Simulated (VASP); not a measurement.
# TlAgI2 (I4/mcm) in VASP: notebook

Aim: see how the results for TlAgI2 move with the level of theory and the settings. Levels: LDA, PBEsol. Tasks: single point, relaxation of cell and atoms.

Program: VASP 6.6.1. These are calculated values, not measurements. Logs are shortened: lines on timing, memory, paths and dates and some standing lists are left out, and cuts for length are marked.

## Step 1: The cell of the first run

The structure is tetragonal, space group I4/mcm (No. 140). The conventional cell has a = 8.075 Å, b = 8.075 Å, c = 7.418 Å, α = 90.00°, β = 90.00°, γ = 90.00°. Tl (site symmetry 422) has 8 I at 3.49 Å and 2 Tl at 3.71 Å and 4 Ag at 4.04 Å within 4.6 Å. Ag (site symmetry -42m) has 4 I at 2.79 Å and 2 Ag at 3.71 Å within 3.8 Å. I (site symmetry m2m) has 2 Ag at 2.79 Å and 4 Tl at 3.49 Å within 3.7 Å.

## Step 2: Single point, LDA

The input, INCAR:

```
PREC     = Accurate       # precision mode
ENCUT    = 520            # plane-wave cutoff, eV
EDIFF    = 1E-6           # SCF threshold, eV
ISMEAR   = 0              # smearing method
SIGMA    = 0.02           # smearing width, eV
LREAL    = F              # projectors in reciprocal space
LASPH    = T              # aspherical terms in the spheres
NELM     = 100            # most SCF steps
ALGO     = Normal         # electronic algorithm
ISIF     = 2              # what is computed and relaxed
LWAVE    = F              # write WAVECAR
LCHARG   = F              # write CHGCAR
NBANDS   = 48             # bands
```

The input, KPOINTS:

```
regular mesh
0
Gamma
  4 4 4
```

The input, POSCAR:

```
TlAgI2
1.0
   -4.0377311204      4.0377311204      3.7091650582
    4.0377311204     -4.0377311204      3.7091650582
    4.0377311204      4.0377311204     -3.7091650582
Tl Ag I
2 2 4
Direct
    0.2500000000      0.2500000000      0.0000000000
    0.7500000000      0.7500000000      0.0000000000
    0.2500000000      0.7500000000      0.5000000000
    0.7500000000      0.2500000000      0.5000000000
    0.6821741400      0.1821741400      0.8643482800
    0.1821741400      0.3178258600      0.5000000000
    0.3178258600      0.8178258600      0.1356517200
    0.8178258600      0.6821741400      0.5000000000
```

Potentials or basis: VASP PAW LDA potentials, release 64 (Tl_d, Ag, I).

Launch:

```sh
$ cat potpaw_LDA.64/Tl_d/POTCAR potpaw_LDA.64/Ag/POTCAR potpaw_LDA.64/I/POTCAR > POTCAR
$ mpirun -np 1 vasp_std > vasp.out
```

OUTCAR:

```text
PREC = Accurate
   ENCUT = 520
   EDIFF = 1E-6
   ISMEAR = 0
   LREAL = F
   LASPH = T
   NELM = 100
   ISIF = 2

 ion  position               nearest neighbor table
   1  0.250  0.250  0.000-   8 3.49   7 3.49   5 3.49   6 3.49   7 3.49   6 3.49   8 3.49   5 3.49
                             2 3.71   2 3.71
   2  0.750  0.750  0.000-   7 3.49   6 3.49   5 3.49   7 3.49   8 3.49   8 3.49   5 3.49   6 3.49
                             1 3.71   1 3.71
   3  0.250  0.750  0.500-   5 2.79   6 2.79   7 2.79   8 2.79
   4  0.750  0.250  0.500-   5 2.79   6 2.79   7 2.79   8 2.79
   5  0.682  0.182  0.864-   3 2.79   4 2.79   1 3.49   2 3.49   1 3.49   2 3.49
   6  0.182  0.318  0.500-   3 2.79   4 2.79   2 3.49   1 3.49   1 3.49   2 3.49
   7  0.318  0.818  0.136-   3 2.79   4 2.79   1 3.49   2 3.49   1 3.49   2 3.49
   8  0.818  0.682  0.500-   3 2.79   4 2.79   1 3.49   2 3.49   2 3.49   1 3.49

  LATTYP: Found a body centered tetragonal cell.
 ALAT       =     8.0754622408
 C/A-ratio  =     0.9186260669

  Lattice vectors:

 A1 = (  -4.0377311204,   4.0377311204,   3.7091650582)
 A2 = (   4.0377311204,  -4.0377311204,   3.7091650582)
 A3 = (   4.0377311204,   4.0377311204,  -3.7091650582)

Analysis of symmetry for initial positions (statically):
=====================================================================
 Subroutine PRICEL returns:
 Original cell was already a primitive cell.

 Routine SETGRP: Setting up the symmetry group for a
 body centered tetragonal supercell.

 Subroutine GETGRP returns: Found 16 space group operations
 (whereof  8 operations were pure point group operations)
 out of a pool of 16 trial point group operations.

The static configuration has the point symmetry C_4h.
 The point group associated with its full space group is D_4h.

Analysis of symmetry for dynamics (positions and initial velocities):
=====================================================================
 Subroutine PRICEL returns:
 Original cell was already a primitive cell.

 Routine SETGRP: Setting up the symmetry group for a
 body centered tetragonal supercell.

 Subroutine GETGRP returns: Found 16 space group operations
 (whereof  8 operations were pure point group operations)
 out of a pool of 16 trial point group operations.

The dynamic configuration has the point symmetry C_4h.
 The point group associated with its full space group is D_4h.

 Subroutine INISYM returns: Found 16 space group operations
 (whereof  8 operations are pure point group operations),
 and found     1 'primitive' translations

----------------------------------------------------------------------------------------

                                     Primitive cell

  volume of cell :     241.8861

  direct lattice vectors                    reciprocal lattice vectors
    -4.037731120  4.037731120  3.709165058     0.000000000  0.123831921  0.134801227
     4.037731120 -4.037731120  3.709165058     0.123831921  0.000000000  0.134801227
     4.037731120  4.037731120 -3.709165058     0.123831921  0.123831921  0.000000000

  length of vectors
     6.809144633  6.809144633  6.809144633     0.183045665  0.183045665  0.175124782

  position of ions in fractional coordinates (direct lattice)
     0.250000000  0.250000000  0.000000000
     0.750000000  0.750000000  0.000000000
     0.250000000  0.750000000  0.500000000
     0.750000000  0.250000000  0.500000000
     0.682174140  0.182174140  0.864348280
     0.182174140  0.317825860  0.500000000
     0.317825860  0.817825860  0.135651720
     0.817825860  0.682174140  0.500000000

  ion indices of the primitive-cell ions
   primitive index   ion index
                 1           1
                 2           2
                 3           3
                 4           4
                 5           5
                 6           6
                 7           7
                 8           8

----------------------------------------------------------------------------------------

 KPOINTS: regular mesh

Automatic generation of k-mesh.
 Grid dimensions read from file:
 generate k-points for:    4    4    4

 Generating k-lattice:

  Cartesian coordinates                     Fractional coordinates (reciprocal lattice)
     0.000000000  0.030957980  0.033700307     0.250000000 -0.000000000  0.000000000
     0.030957980  0.000000000  0.033700307    -0.000000000  0.250000000  0.000000000
     0.030957980  0.030957980  0.000000000     0.000000000  0.000000000  0.250000000

  Length of vectors
     0.045761416  0.045761416  0.043781195

  Shift w.r.t. Gamma in fractional coordinates (k-lattice)
     0.000000000  0.000000000  0.000000000

 Subroutine IBZKPT returns following result:
 ===========================================

 Found     13 irreducible k-points:

 Following reciprocal coordinates:
            Coordinates               Weight
  0.000000  0.000000  0.000000      1.000000
  0.250000  0.000000  0.000000      8.000000
[... 31 lines left out ...]
   EDIFFG = 0.1E-04   stopping-criterion for IOM
   NSW    =      0    number of steps for IOM
   IBRION =     -1    ionic relax: 0-MD 1-quasi-New 2-CG
   NFREE  =      0    steps in history (QN), initial steepest desc. (CG)
   ISIF   =      2    stress and relaxation
   ISYM   =      2    0-nonsym 1-usesym 2-fastsym
   POTIM  = 0.5000    time-step for ionic-motion
   TEBEG  =    0.0;   TEEND  =   0.0 temperature during run
   PSTRESS=    0.0 pullay stress
   NELECT =      76.0000    total number of electrons
   NUPDOWN=      -1.0000    fix difference up-down
   EMIN   =  10.00;   EMAX   =-10.00  energy-range for DOS
   EFERMI =   0.00;   METHOD = LEGACY
   ISMEAR =     0;   SIGMA  =   0.02  broadening in eV -4-tet -1-fermi 0-gaus
   EFERMI_NEDOS =   21; number of points for ismear=-14 and -15
   IALGO  =     38    algorithm
   IMIX   =      4    mixing-type and parameters
     AMIX     =   0.40;   BMIX     =  1.00
     AMIX_MAG =   1.60;   BMIX_MAG =  1.00
  volume/ion in A,a.u.               =      30.24       204.04
  Fermi-wavevector in a.u.,A,eV,Ry     =   1.112950  2.103171 16.852966  1.238658
  Thomas-Fermi vector in A             =   2.249530
   LORBIT       =      0    0 simple, 1 ext, 2 COOP (PROOUT), +10 PAW based schemes
   GGA     = CA    functional components
   LHFCALC =     F    Hartree Fock is set to
   AEXX    =    0.0000 exact exchange contribution
   IVDW    =     0    specifies the selected vdW correction
   LEPSILON=     F    determine dielectric tensor
   LRPA    =     F    only Hartree local field effects (RPA)
 non-spin polarized calculation
 Gauss-broadening in eV      SIGMA  =   0.02
  energy-cutoff  :      520.00
  volume of cell :      241.89
 maximum number of plane-waves:      6540
 NGX is ok and might be reduce to    54
   NGX = 25   NGY = 25   NGZ = 25

 number of electron      76.0000003 magnetization

 Free energy of the ion-electron system (eV)
  ---------------------------------------------------
  ext. energy  EPLUGINS =         0.00000000
  ---------------------------------------------------
  free energy    TOTEN  =       -24.42500962 eV

  energy without entropy =      -24.42500962  energy(sigma->0) =      -24.42500962

 E-fermi :   5.0231     XC(G=0):  -9.8382

 val. band max:        4.8951442084   @ k =   0.5000   0.5000   0.5000
 cond. band min:       5.8830595990   @ k =   0.5000   0.5000   0.5000
 fundamental gap:      0.9879153906
 Fermi energy:         5.0231010335

 k-point     1 :       0.0000    0.0000    0.0000
  band No.  band energies     occupation
      1      -8.1302      2.00000
      2      -7.5005      2.00000
      3      -7.4019      2.00000
      4      -7.4019      2.00000
      5      -5.9246      2.00000
      6      -5.7409      2.00000
[... 40 lines left out ...]
     47      11.0393      0.00000
     48      11.7451      0.00000

 k-point     2 :       0.2500    0.0000    0.0000
  band No.  band energies     occupation
      1      -8.0005      2.00000
      2      -7.5115      2.00000
      3      -7.4503      2.00000
      4      -7.4186      2.00000
      5      -5.8819      2.00000
      6      -5.7589      2.00000
[... 553 lines left out ...]
 k-point    13 :       0.5000    0.5000    0.5000
  band No.  band energies     occupation
      1      -7.6069      2.00000
      2      -7.6069      2.00000
      3      -7.5602      2.00000
      4      -7.3892      2.00000
      5      -5.9231      2.00000
      6      -5.8365      2.00000
[... 40 lines left out ...]
     47      10.4614      0.00000
     48      10.4614      0.00000

------------------------ aborting loop because EDIFF is reached ----------------------------------------

  FORCE on cell =-STRESS in cart. coord.  units (eV):
  Direction    XX          YY          ZZ          XY          YZ          ZX
  --------------------------------------------------------------------------------------
  -------------------------------------------------------------------------------------
  Total        0.0158680      0.0158680      0.0490993      0.0000000      0.0000000      0.0000000
  in kB        0.1051043      0.1051043      0.3252184      0.0000000      0.0000000      0.0000000
  external PRESSURE =       0.1784757 kB  Pullay stress =       0.0000000 kB

 VOLUME and BASIS-vectors are now :
 -----------------------------------------------------------------------------
  energy-cutoff  :      520.00
  volume of cell :      241.89
      direct lattice vectors                 reciprocal lattice vectors
    -4.037731120  4.037731120  3.709165058     0.000000000  0.123831921  0.134801227
     4.037731120 -4.037731120  3.709165058     0.123831921  0.000000000  0.134801227
     4.037731120  4.037731120 -3.709165058     0.123831921  0.123831921  0.000000000

 POSITION                                       TOTAL-FORCE (eV/Angst)
 -----------------------------------------------------------------------------------
      0.00000      0.00000      1.85458         0.000000      0.000000      0.000000
      0.00000      0.00000      5.56375        -0.000000      0.000000      0.000000
      4.03773      0.00000      1.85458        -0.000000     -0.000000      0.000000
      0.00000      4.03773      1.85458         0.000000      0.000000      0.000000
      1.47114      5.50887     -0.00000         0.001765      0.001765      0.000000
      2.56659      1.47114      0.00000        -0.001765      0.001765      0.000000
      2.56659     -1.47114      3.70917        -0.001765     -0.001765     -0.000000
      1.47114      2.56659      3.70917         0.001765     -0.001765     -0.000000
 -----------------------------------------------------------------------------------
    total drift:                               -0.000000     -0.000000      0.000000

  FREE ENERGIE OF THE ION-ELECTRON SYSTEM (eV)
  ---------------------------------------------------
  free  energy   TOTEN  =       -24.4250096170 eV

  energy  without entropy=      -24.4250096170  energy(sigma->0) =      -24.42500962
```

Run time: 3.8 min. Hardware: 1 thread of Intel Xeon Platinum 8559C (Emerald Rapids), shared host; peak memory 0.38 GiB.

What came out:

```yaml
Free_energy: -24.4250 eV
Pressure: 0.0 GPa
Band_gap_on_the_k_mesh: 0.99 eV
```

Forces in eV/Å, atoms in the order of the input:
```
Tl   0.000  0.000  0.000
Tl   0.000  0.000  0.000
Ag   0.000  0.000  0.000
Ag   0.000  0.000  0.000
I    0.002  0.002  0.000
I   -0.002  0.002  0.000
I   -0.002 -0.002  0.000
I    0.002 -0.002  0.000
```

Caveat: spin-orbit coupling is left out, which moves the levels of the heavy elements. A k mesh can miss the band edges.

## Step 3: Single point, PBEsol

This run uses another cell than the first one, of 31.87 Å³/atom.

The input, INCAR:

```
PREC = Accurate ; ENCUT = 520
EDIFF = 1E-6 ; ISMEAR = 0
SIGMA = 0.02 ; LREAL = False
LASPH = True ; NELM = 100
ALGO = Normal ; ISIF = 2
LWAVE = False ; LCHARG = False
GGA = PS ; NBANDS = 48
```

KPOINTS is that of step 2.

The input, POSCAR:

```
TlAgI2
1.0
   -4.1047302395      4.1047302395      3.7828736328
    4.1047302395     -4.1047302395      3.7828736328
    4.1047302395      4.1047302395     -3.7828736328
Tl Ag I
2 2 4
Direct
    0.2500000000      0.2500000000      0.0000000000
    0.7500000000      0.7500000000      0.0000000000
    0.2500000000      0.7500000000      0.5000000000
    0.7500000000      0.2500000000      0.5000000000
    0.6809459854      0.1809459854      0.8618919708
    0.1809459854      0.3190540146      0.5000000000
    0.3190540146      0.8190540146      0.1381080292
    0.8190540146      0.6809459854      0.5000000000
```

Potentials or basis: VASP PAW PBE potentials, release 64 (Tl_d, Ag, I).

Launch:

```sh
$ cat potpaw_PBE.64/Tl_d/POTCAR potpaw_PBE.64/Ag/POTCAR potpaw_PBE.64/I/POTCAR > POTCAR
$ mpirun -np 1 vasp_std > vasp.out
```

Wall time 3.9 min (1 thread of Intel Xeon Platinum 8559C (Emerald Rapids), shared host); peak memory 0.49 GiB.

It converged, with:

- Free energy: -22.0357 eV
- Pressure: 0.0 GPa
- Largest force: 0.004 eV/Å
- Band gap on the k mesh: 1.22 eV

Forces on the atoms (eV/Å):
```
Tl   0.000  0.000  0.000
Tl   0.000  0.000  0.000
Ag   0.000  0.000  0.000
Ag   0.000  0.000  0.000
I   -0.003 -0.003  0.000
I    0.003 -0.003  0.000
I    0.003  0.003  0.000
I   -0.003  0.003  0.000
```

Levels at points of the mesh, in eV from the valence-band top:
```csv
k point,band 36,band 37,band 38,band 39,band 40,band 41
"(0.00, 0.00, 0.00)",-0.64,-0.56,-0.56,2.98,3.59,3.60
"(0.50, 0.00, 0.00)",-0.93,-0.59,-0.59,2.88,2.88,3.12
"(0.50, 0.50, 0.00)",-0.77,-0.71,-0.22,2.32,2.67,2.76
"(0.50, 0.50, 0.50)",-0.49,-0.49,0.00,1.22,2.73,2.73
```

Caveat: the PAW data sets were made with another functional, which shifts forces and pressure a little; spin-orbit coupling is left out, which moves the levels of the heavy elements.

## Step 4: Relaxation of cell and atoms, PBEsol

This run uses another cell than the first one, of 33.30 Å³/atom.

The input, INCAR:

```
ALGO = Normal
EDIFF = 1E-7
EDIFFG = -0.005
ENCUT = 600
GGA = PS
IBRION = 2
ISIF = 3
ISMEAR = 0
LASPH = True
LCHARG = False
LREAL = False
LWAVE = False
NELM = 60
NSW = 80
PREC = Accurate
SIGMA = 0.02
```

The input, KPOINTS:

```
k-points
0
Gamma
  4 4 4
```

The input, POSCAR:

```
TlAgI2
1.0
   -4.1700000000      4.1700000000      3.8300000000
    4.1700000000     -4.1700000000      3.8300000000
    4.1700000000      4.1700000000     -3.8300000000
Tl Ag I
2 2 4
Direct
    0.2500000000      0.2500000000      0.0000000000
    0.7500000000      0.7500000000      0.0000000000
    0.2500000000      0.7500000000      0.5000000000
    0.7500000000      0.2500000000      0.5000000000
    0.6820000000      0.1820000000      0.8640000000
    0.1820000000      0.3180000000      0.5000000000
    0.3180000000      0.8180000000      0.1360000000
    0.8180000000      0.6820000000      0.5000000000
```

Launch:

```sh
$ cat potpaw_PBE.64/Tl_d/POTCAR potpaw_PBE.64/Ag/POTCAR potpaw_PBE.64/I/POTCAR > POTCAR
$ mpirun -np 1 vasp_std > vasp.out
```

It took 16 min on 1 thread of Intel Xeon Platinum 8559C (Emerald Rapids), shared host; peak memory 0.57 GiB.

Results (log left out):

```
Free energy                           : -22.0375 eV
Relaxed volume                        : 31.86 Å³/atom
Relaxed cell                          : a = 6.927 Å, b = 6.927 Å, c = 6.927 Å, α = 107.40°, β = 107.40°, γ = 113.70°
Space group after relaxing (to 0.1 Å) : I4/mcm (No. 140)
Energy gained by relaxing             : 6.9 meV/atom
Ionic steps                           : 6
Pressure after relaxing               : 0.0 GPa
Largest force after relaxing          : 0.004 eV/Å
Band gap on the k mesh                : 1.23 eV
```

Forces on the atoms (eV/Å):
```
Tl   0.000  0.000  0.000
Tl   0.000  0.000  0.000
Ag   0.000  0.000  0.000
Ag   0.000  0.000  0.000
I   -0.003 -0.003  0.000
I    0.003 -0.003  0.000
I    0.003  0.003  0.000
I   -0.003  0.003  0.000
```

Step by step:
| step | energy change (eV) | largest force (eV/Å) | pressure (GPa) | volume (Å³) |
| --- | --- | --- | --- | --- |
| 1 | 0.0000 | 0.2070 | -1.33 | 266.40 |
| 2 | -0.0546 | 0.0241 | -0.13 | 255.86 |
| 3 | -0.0550 | 0.0053 | 0.00 | 254.91 |
| 4 | -0.0551 | 0.0051 | 0.00 | 254.91 |
| 5 | -0.0553 | 0.0045 | 0.00 | 254.89 |
| 6 | -0.0554 | 0.0037 | 0.00 | 254.86 |

Final structure:
```
Tl Ag I
1.0
    -4.10108    4.10108    3.78834
     4.10108   -4.10108    3.78834
     4.10108    4.10108   -3.78834
Tl Ag I
2 2 4
Direct
  0.25000 0.25000 0.00000
  0.75000 0.75000 0.00000
  0.25000 0.75000 0.50000
  0.75000 0.25000 0.50000
  0.68092 0.18092 0.86183
  0.18092 0.31908 0.50000
  0.31908 0.81908 0.13817
  0.81908 0.68092 0.50000
```

Levels at points of the mesh, in eV from the valence-band top:
| k point | band 36 | band 37 | band 38 | band 39 | band 40 | band 41 |
| --- | --- | --- | --- | --- | --- | --- |
| (0.00, 0.00, 0.00) | -0.66 | -0.55 | -0.55 | 2.98 | 3.58 | 3.60 |
| (0.50, 0.00, 0.00) | -0.93 | -0.59 | -0.59 | 2.87 | 2.87 | 3.12 |
| (0.50, 0.50, 0.00) | -0.77 | -0.72 | -0.22 | 2.33 | 2.67 | 2.76 |
| (0.50, 0.50, 0.50) | -0.49 | -0.49 | 0.00 | 1.23 | 2.73 | 2.73 |

Caveat: the PAW data sets were made with another functional, which shifts forces and pressure a little; spin-orbit coupling is left out, which moves the levels of the heavy elements. A k mesh can miss the band edges.

## Step 5: Overview

| task | level | potentials or basis | cell | cutoff (eV) | gap on the mesh (eV) | pressure (GPa) |
| --- | --- | --- | --- | --- | --- | --- |
| single point | LDA | VASP PAW LDA potentials, release 64 (Tl_d, Ag, I) | a = 6.809 Å, angles 107.3, 107.3, 114.0°, 8 atoms, atomic positions A | 520 | 0.99 | 0.0 |
| single point | PBEsol | VASP PAW PBE potentials, release 64 (Tl_d, Ag, I) | a = 6.929 Å, angles 107.3, 107.3, 113.8°, 8 atoms, atomic positions B | 520 | 1.22 | 0.0 |
| relaxation of cell and atoms | PBEsol | VASP PAW PBE potentials, release 64 (Tl_d, Ag, I) | relaxed from a = 7.032 Å, angles 107.3, 107.3, 114.0°, 8 atoms, atomic positions C | 600 | 1.23 | 0.0 |

Alike in all rows: no spin polarisation; k mesh 4 × 4 × 4; smearing gaussian 0.02 eV.

Caveats: spin-orbit coupling is left out, which moves the levels of the heavy elements; the PAW data sets were made with another functional, which shifts forces and pressure a little (at least some runs).

Total energies depend on the potentials used, so only differences within one code and one set of settings carry meaning.
